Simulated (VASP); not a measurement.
# Cu2AgO4 in VASP: settings compared

The runs below take Cu2AgO4 through relaxation of the atoms, with PBEsol, PBEsol+D3, PBEsol+D3(BJ), PBEsol+D4.

Everything below comes from runs of VASP 6.6.1. Logs are shortened: lines on timing, memory, paths and dates and some standing lists are left out, and cuts for length are marked.

### 1 The structure

The cell holds a slab with vacuum, 7 atoms: a = 3.039 Å, b = 3.039 Å, c = 23.259 Å, α = 90.00°, β = 90.00°, γ = 120.00°.

### 2 Relaxation of the atoms, PBEsol

INCAR

```
PREC = Accurate ; ENCUT = 520
EDIFF = 1E-6 ; ISMEAR = -1
SIGMA = 0.05 ; LREAL = False
LASPH = True ; NELM = 60
ALGO = Normal ; ISIF = 2
LWAVE = False ; LCHARG = False
LDIPOL = True ; IDIPOL = 3
DIPOL = 0.5 0.5 0.500 ; GGA = PS
IBRION = 2 ; NSW = 40
EDIFFG = -0.02
```

KPOINTS

```
regular mesh
0
Gamma
  7 7 1
```

POSCAR

```
Cu2AgO4
1.0
    3.0391009506      0.0000000000      0.0000000000
   -1.5195504753      2.6319386279      0.0000000000
    0.0000000000      0.0000000000     23.2589217760
O Cu Ag
4 2 1
Selective dynamics
Direct
    0.0000000000      0.0000000000      0.3224569080  F F F
    0.6666666667      0.3333333333      0.4111218855  F F F
    0.6666666666      0.3333333333      0.5888781145  T T T
    0.3333333333      0.6666666667      0.6775430920  T T T
    0.3333333333      0.6666666667      0.3667893968  F F F
    0.0000000000      0.0000000000      0.6332106032  T T T
    0.6666666667      0.3333333333      0.5000000000  T T T
```

Potentials or basis: VASP PAW PBE potentials, release 64 (O, Cu, Ag).

Started as:

```
$ cat potpaw_PBE.64/O/POTCAR potpaw_PBE.64/Cu/POTCAR potpaw_PBE.64/Ag/POTCAR > POTCAR
$ mpirun -np 1 vasp_std > vasp.out
```

OUTCAR:

```text
PREC = Accurate
   ENCUT = 520
   EDIFF = 1E-6
   ISMEAR = -1
   LREAL = False
   LASPH = True
   NELM = 60
   ISIF = 2
   GGA = PS
   IBRION = 2
   NSW = 40
   EDIFFG = -0.02

 ion  position               nearest neighbor table
   1  0.000  0.000  0.322-   5 2.04   5 2.04   5 2.04
   2  0.667  0.333  0.411-   5 2.04   5 2.04   5 2.04   7 2.07
   3  0.667  0.333  0.589-   6 2.04   6 2.04   6 2.04   7 2.07
   4  0.333  0.667  0.678-   6 2.04   6 2.04   6 2.04
   5  0.333  0.667  0.367-   2 2.04   2 2.04   2 2.04   1 2.04   1 2.04   1 2.04
   6  0.000  0.000  0.633-   3 2.04   3 2.04   3 2.04   4 2.04   4 2.04   4 2.04
   7  0.667  0.333  0.500-   2 2.07   3 2.07

  LATTYP: Found a hexagonal cell.
 ALAT       =     3.0391009506
 C/A-ratio  =     7.6532244746

  Lattice vectors:

 A1 = (   3.0391009506,   0.0000000000,   0.0000000000)
 A2 = (  -1.5195504753,   2.6319386279,   0.0000000000)
 A3 = (   0.0000000000,   0.0000000000,  23.2589217760)

Analysis of symmetry for initial positions (statically):
=====================================================================
 Subroutine PRICEL returns:
 Original cell was already a primitive cell.

 Routine SETGRP: Setting up the symmetry group for a
 hexagonal supercell.

 Subroutine GETGRP returns: Found 12 space group operations
 (whereof  6 operations were pure point group operations)
 out of a pool of 24 trial point group operations.

The static configuration has the point symmetry C_3v.
 The point group associated with its full space group is D_3d.

Analysis of symmetry for dynamics (positions and initial velocities):
=====================================================================
 Subroutine PRICEL returns:
 Original cell was already a primitive cell.

 Routine SETGRP: Setting up the symmetry group for a
 hexagonal supercell.

 Subroutine GETGRP returns: Found 12 space group operations
 (whereof  6 operations were pure point group operations)
 out of a pool of 24 trial point group operations.

The dynamic configuration has the point symmetry C_3v.
 The point group associated with its full space group is D_3d.

Analysis of constrained symmetry for selective dynamics:
=====================================================================
 Subroutine PRICEL returns:
 Original cell was already a primitive cell.

 Routine SETGRP: Setting up the symmetry group for a
 hexagonal supercell.

 Subroutine GETGRP returns: Found  6 space group operations
 (whereof  6 operations were pure point group operations)
 out of a pool of 24 trial point group operations.

The constrained configuration has the point symmetry C_3v.

 Subroutine INISYM returns: Found  6 space group operations
 (whereof  6 operations are pure point group operations),
 and found     1 'primitive' translations

----------------------------------------------------------------------------------------

                                     Primitive cell

  volume of cell :     186.0418

  direct lattice vectors                    reciprocal lattice vectors
     3.039100951  0.000000000  0.000000000     0.329044680  0.189974035  0.000000000
    -1.519550475  2.631938628  0.000000000     0.000000000  0.379948069  0.000000000
     0.000000000  0.000000000 23.258921776     0.000000000  0.000000000  0.042994254

  length of vectors
     3.039100951  3.039100951 23.258921776     0.379948069  0.379948069  0.042994254

  position of ions in fractional coordinates (direct lattice)
     0.000000000  0.000000000  0.322456908
     0.666666667  0.333333333  0.411121886
     0.666666667  0.333333333  0.588878114
     0.333333333  0.666666667  0.677543092
     0.333333333  0.666666667  0.366789397
     0.000000000  0.000000000  0.633210603
     0.666666667  0.333333333  0.500000000

[... 32 lines left out ...]
 ===========================================

 Found      8 irreducible k-points:

 Following reciprocal coordinates:
            Coordinates               Weight
  0.000000  0.000000  0.000000      1.000000
  0.142857 -0.000000  0.000000      6.000000
  0.285714 -0.000000  0.000000      6.000000
  0.428571 -0.000000  0.000000      6.000000
  0.142857  0.142857  0.000000      6.000000
  0.285714  0.142857  0.000000     12.000000
  0.428571  0.142857  0.000000      6.000000
  0.285714  0.285714  0.000000      6.000000
   k-points           NKPTS =      8   k-points in BZ     NKDIM =      8   number of bands    NBANDS=     34
   number of dos      NEDOS =    301   number of ions     NIONS =      7
   total plane-waves  NPLWV = 103680
   dimension x,y,z NGX =    24 NGY =   24 NGZ =  180
   dimension x,y,z NGXF=    48 NGYF=   48 NGZF=  360
   ions per type =               4   2   1
   NGX,Y,Z   is equivalent  to a cutoff of  13.13, 13.13, 12.87 a.u.
   NGXF,Y,Z  is equivalent  to a cutoff of  26.26, 26.26, 25.73 a.u.
 SYSTEM =  unknown system
   PREC   = accura    normal or accurate (medium, high low for compatibility)
   ISTART =      0    job   : 0-new  1-cont  2-samecut
   ICHARG =      2    charge: 1-file 2-atom 10-const
   ISPIN  =      1    spin polarized calculation?
   LNONCOLLINEAR =      F non collinear calculations
   LSORBIT =      F    spin-orbit coupling
   LASPH  =      T    aspherical Exc in radial PAW
   ENCUT  =  520.0 eV  38.22 Ry    6.18 a.u.   5.65  5.65 43.25*2*pi/ulx,y,z
   NELM   =     60;   NELMIN=  2; NELMDL= -5     # of ELM steps
   EDIFF  = 0.1E-05   stopping-criterion for ELM
   LREAL  =      F    real-space projection
   EDIFFG = -.2E-01   stopping-criterion for IOM
   NSW    =     40    number of steps for IOM
   IBRION =      2    ionic relax: 0-MD 1-quasi-New 2-CG
   NFREE  =      1    steps in history (QN), initial steepest desc. (CG)
   ISIF   =      2    stress and relaxation
   ISYM   =      2    0-nonsym 1-usesym 2-fastsym
   POTIM  = 0.5000    time-step for ionic-motion
   TEBEG  =    0.0;   TEEND  =   0.0 temperature during run
   PSTRESS=    0.0 pullay stress
   NELECT =      57.0000    total number of electrons
   NUPDOWN=      -1.0000    fix difference up-down
   EMIN   =  10.00;   EMAX   =-10.00  energy-range for DOS
   EFERMI =   0.00;   METHOD = LEGACY
   ISMEAR =    -1;   SIGMA  =   0.05  broadening in eV -4-tet -1-fermi 0-gaus
   EFERMI_NEDOS =   21; number of points for ismear=-14 and -15
   IALGO  =     38    algorithm
   IMIX   =      4    mixing-type and parameters
     AMIX     =   0.40;   BMIX     =  1.00
     AMIX_MAG =   1.60;   BMIX_MAG =  1.00
  volume/ion in A,a.u.               =      26.58       179.35
  Fermi-wavevector in a.u.,A,eV,Ry     =   1.103646  2.085588 16.572353  1.218034
  Thomas-Fermi vector in A             =   2.240107
   LORBIT       =      0    0 simple, 1 ext, 2 COOP (PROOUT), +10 PAW based schemes
   GGA     = PS    functional components
   LHFCALC =     F    Hartree Fock is set to
   AEXX    =    0.0000 exact exchange contribution
   IVDW    =     0    specifies the selected vdW correction
   LEPSILON=     F    determine dielectric tensor
   LRPA    =     F    only Hartree local field effects (RPA)
 conjugate gradient relaxation of ions
 non-spin polarized calculation
  energy-cutoff  :      520.00
  volume of cell :      186.04
 maximum number of plane-waves:      5055
 NGX is ok and might be reduce to    24
   NGX = 11   NGY = 11   NGZ = 87

--------------------------------------- Ionic step        1  -------------------------------------------

 number of electron      57.0000035 magnetization

 Free energy of the ion-electron system (eV)
  ---------------------------------------------------
  ext. energy  EPLUGINS =         0.00000000
  ---------------------------------------------------
  free energy    TOTEN  =       -33.71713350 eV

  energy without entropy =      -33.63665499  energy(sigma->0) =      -33.67689424

------------------------ aborting loop because EDIFF is reached ----------------------------------------

  FORCE on cell =-STRESS in cart. coord.  units (eV):
  Direction    XX          YY          ZZ          XY          YZ          ZX
  --------------------------------------------------------------------------------------
  -------------------------------------------------------------------------------------
  Total       -7.4465834     -7.4465834     -7.3943849      0.0000000     -0.0000000      0.0000000
  in kB      -64.1293998    -64.1293998    -63.6798709      0.0000000     -0.0000000      0.0000000
  external PRESSURE =     -63.9795568 kB  Pullay stress =       0.0000000 kB
[... 104 lines left out ...]
  FREE ENERGIE OF THE ION-ELECTRON SYSTEM (eV)
  ---------------------------------------------------
  free  energy   TOTEN  =       -33.8812893162 eV

  energy  without entropy=      -33.8115301952  energy(sigma->0) =      -33.84640976

 vacuum level on the upper side and lower side of the slab       (xc-potential included)        -0.499        -0.054

 dipolmoment           0.000000      0.000000      0.029027 electrons x Angstroem

[... ionic steps 4 to 12 ...]

--------------------------------------- Ionic step       13  -------------------------------------------

 number of electron      57.0000024 magnetization

------------------------ aborting loop because EDIFF is reached ----------------------------------------
[... 77 lines left out ...]
--------------------------------------- Ionic step       15  -------------------------------------------

 number of electron      57.0000022 magnetization

 dipolmoment           0.000000      0.000000     -0.021552 electrons x Angstroem

 Free energy of the ion-electron system (eV)
  ---------------------------------------------------
  ext. energy  EPLUGINS =         0.00000000
  ---------------------------------------------------
  free energy    TOTEN  =       -33.96038005 eV

  energy without entropy =      -33.89348378  energy(sigma->0) =      -33.92693192

 E-fermi :  -2.7726     XC(G=0):  -5.3814

 val. band max:       -2.8497243849   @ k =   0.4286   0.1429   0.0000
 cond. band min:      -2.7561363737   @ k =   0.2857   0.2857   0.0000
 fundamental gap:      0.0935880112
 Fermi energy:        -2.7726373967

 k-point     1 :       0.0000    0.0000    0.0000
  band No.  band energies     occupation
      1     -21.9943      2.00000
      2     -21.4782      2.00000
      3     -19.9780      2.00000
      4     -19.7631      2.00000
      5      -9.4982      2.00000
      6      -8.4647      2.00000
[... 285 lines left out ...]
     33       4.3949      0.00000
     34       5.8525      0.00000

------------------------ aborting loop because EDIFF is reached ----------------------------------------

 vacuum level on the upper side and lower side of the slab       (xc-potential included)        -0.260         0.217

  FORCE on cell =-STRESS in cart. coord.  units (eV):
  Direction    XX          YY          ZZ          XY          YZ          ZX
  --------------------------------------------------------------------------------------
  -------------------------------------------------------------------------------------
  Total       -5.3646992     -5.3646992     -2.7997497     -0.0000000      0.0000000      0.0000000
  in kB      -46.2003742    -46.2003742    -24.1112275     -0.0000000      0.0000000      0.0000000
  external PRESSURE =     -38.8373253 kB  Pullay stress =       0.0000000 kB
[... 22 lines left out ...]
  FREE ENERGIE OF THE ION-ELECTRON SYSTEM (eV)
  ---------------------------------------------------
  free  energy   TOTEN  =       -33.9603800536 eV

  energy  without entropy=      -33.8934837770  energy(sigma->0) =      -33.92693192

 reached required accuracy - stopping structural energy minimisation

 vacuum level on the upper side and lower side of the slab         4.860         5.347
```

Run time: 15 min. Hardware: 1 thread of Intel Xeon Platinum 8259CL at 2.50GHz (Skylake/Cascade Lake), shared host; peak memory 0.34 GiB.

What came out:

| Property | Result |
| --- | --- |
| Free energy | -33.9604 eV |
| Energy gained by relaxing | 34.7 meV/atom |
| Ionic steps | 15 |
| Band gap on the k mesh | none (metal or under the smearing width) |

The path:
| step | energy change (eV) | largest force (eV/Å) | pressure (GPa) |
| --- | --- | --- | --- |
| 1 | 0.0000 | 1.7707 | -6.40 |
| 2 | -0.1407 | 1.7640 | -5.90 |
| 3 | -0.1642 | 1.7608 | -5.51 |
| 4 | -0.1852 | 1.7603 | -5.31 |
| 5 | -0.1931 | 1.7574 | -5.05 |
| 6 | -0.2027 | 1.7580 | -4.93 |
| 7 | -0.2124 | 1.7651 | -4.59 |
| 8 | -0.2164 | 1.7651 | -4.54 |
| 9 | -0.2269 | 1.7678 | -4.38 |
| 10 | -0.2393 | 1.7703 | -4.02 |
| 11 | -0.2236 | 1.7766 | -3.18 |
| 12 | -0.2408 | 1.7724 | -3.86 |
| 13 | -0.2430 | 1.7704 | -3.88 |
| 14 | -0.2431 | 1.7697 | -3.88 |
| 15 | -0.2432 | 1.7694 | -3.88 |

Final structure:
```xyz
7
Lattice="3.0391 0.0000 0.0000 -1.5196 2.6319 0.0000 0.0000 0.0000 23.2589" Properties=species:S:1:pos:R:3 pbc="T T T"
O     0.0000    0.0000    7.5000
O     1.5195    0.8773    9.5623
O     1.5195    0.8773   13.6061
O     0.0000    1.7546   15.4094
Cu    0.0000    1.7546    8.5311
Cu    0.0000    0.0000   14.5906
Ag    1.5195    0.8773   11.5822
```

Caveat: the PAW data sets were made with another functional, which shifts forces and pressure a little; an odd number of electrons without spin polarisation forces a metal; a magnetic or distorted state may lie lower; the run has no spin polarisation; semilocal functionals often make such compounds metallic where correlation or magnetic order opens a gap, which also shifts bond lengths.

### 3 Relaxation of the atoms, PBEsol+D3

Changes to INCAR since step 2:

```diff
@@ -8,3 +8,3 @@
 DIPOL = 0.5 0.5 0.500 ; GGA = PS
-IBRION = 2 ; NSW = 40
-EDIFFG = -0.02
+IVDW = 11 ; IBRION = 2
+NSW = 40 ; EDIFFG = -0.02
```

KPOINTS is that of step 2.

POSCAR is that of step 2.

Potentials or basis: VASP PAW PBE potentials, release 64 (O, Cu, Ag).

Started as:

```
$ cat potpaw_PBE.64/O/POTCAR potpaw_PBE.64/Cu/POTCAR potpaw_PBE.64/Ag/POTCAR > POTCAR
$ mpirun -np 1 vasp_std > vasp.out
```

Wall time 14 min (1 thread of Intel Xeon Platinum 8259CL at 2.50GHz (Skylake/Cascade Lake), shared host); peak memory 0.35 GiB.

The run converged. Its results:

```yaml
Free_energy: -35.1288 eV
Energy_gained_by_relaxing: 41.2 meV/atom
Ionic_steps: 14
Band_gap_on_the_k_mesh: none (metal or under the smearing width)
Dispersion_energy_per_atom: -0.168 eV
```

The path:
```
step  energy change (eV)  largest force (eV/Å)  pressure (GPa)
   1              0.0000                1.7911           -7.46
   2             -0.1342                1.7849           -6.96
   3             -0.1626                1.7816           -6.50
   4             -0.1923                1.7805           -6.23
   5             -0.2051                1.7774           -5.87
   6             -0.2262                1.7802           -5.68
   7             -0.2503                1.7900           -5.14
   8             -0.2627                1.7916           -5.05
   9             -0.2854                1.7935           -4.70
  10             -0.2878                1.7942           -4.50
  11             -0.2879                1.7943           -4.53
  12             -0.2883                1.7945           -4.48
  13             -0.2886                1.7939           -4.40
  14             -0.2887                1.7937           -4.43
```

Final structure:
```
O Cu Ag
1.0
     3.03910    0.00000    0.00000
    -1.51955    2.63194    0.00000
     0.00000    0.00000   23.25892
O Cu Ag
4 2 1
Direct
  0.00000 0.00000 0.32246
  0.66667 0.33333 0.41112
  0.66667 0.33333 0.58333
  0.33333 0.66667 0.66015
  0.33333 0.66667 0.36679
  0.00000 0.00000 0.62495
  0.66667 0.33333 0.49703
```

Levels at points of the mesh, in eV from the Fermi level:
| k point | band 26 | band 27 | band 28 | band 29 | band 30 | band 31 |
| --- | --- | --- | --- | --- | --- | --- |
| (0.00, 0.00, 0.00) | -1.26 | -1.22 | 0.52 | 0.52 | 0.67 | 0.67 |

Caveat: the PAW data sets were made with another functional, which shifts forces and pressure a little; an odd number of electrons without spin polarisation forces a metal; a magnetic or distorted state may lie lower; the run has no spin polarisation; semilocal functionals often make such compounds metallic where correlation or magnetic order opens a gap, which also shifts bond lengths. With open d or f shells a metallic result of PBEsol can be an artefact of self-interaction; +U or a hybrid may open a gap.

[end of part 1 of 2]
